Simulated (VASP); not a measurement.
**IrRu under changes of volume**

One of the cells (13.702 Å³/atom); the others are scaled copies at fixed shape and fractional positions:

```
Ir Ru
1.0
     1.34068    0.77404    4.40127
    -1.34068    0.77404    4.40127
     0.00000   -1.54809    4.40127
Ir Ru
1 1
Cartesian
  0.0000 -1.5481 4.4013
  0.0000 0.0000 6.6019
```

The cell comes from a database or a generator and needn't be the stable form of this composition.

| Quantity | Value |
| --- | --- |
| Program | VASP 6.6.1 |
| Functional | PBEsol |
| Potentials or basis | VASP PAW PBE potentials, release 64 (Ir, Ru_pv) |
| Cutoff | 520 eV |
| k mesh | 10 × 10 × 10 |
| Occupations | fermi-dirac, width 0.05 eV |
| Spin | no spin polarisation |

```csv
volume (Å³/atom),energy over the lowest point (meV/atom),pressure (GPa)
13.154,27.47,16.7
13.428,6.60,7.8
13.702,0.00,0.0
13.976,?,?
14.250,23.31,-13.2
```

Problem. What does the run at 13.976 Å³/atom give?

Solution. Energy over the lowest point 6.05 meV/atom; pressure -7.0 GPa.

Worked out: A Birch-Murnaghan fit of order 2 (a polynomial in V^(-2/3)) to the other rows has its minimum at 13.71 Å³/atom with B0 = V·E''(V) = 370 GPa at fixed shape and positions, which overstates the stiffness. It gives 5.89 meV/atom at 13.976 Å³/atom, against the run's 6.05, and -dE/dV = -6.9 GPa, against -7.0.

Energies are extrapolated to zero smearing.

Caveats: the PAW data sets were made with another functional, which shifts forces and pressure a little.

Run times: 5 timed runs behind this (PBEsol equation of state; inputs of 2 atoms) took 1.7 to 1.9 min of wall time each (median 1.8 min), on one MPI rank of Intel Xeon Platinum 8488C (Sapphire Rapids). Launch command: `mpirun -np 1 vasp_std > vasp.out`. The hosts were shared, so the times are rough.
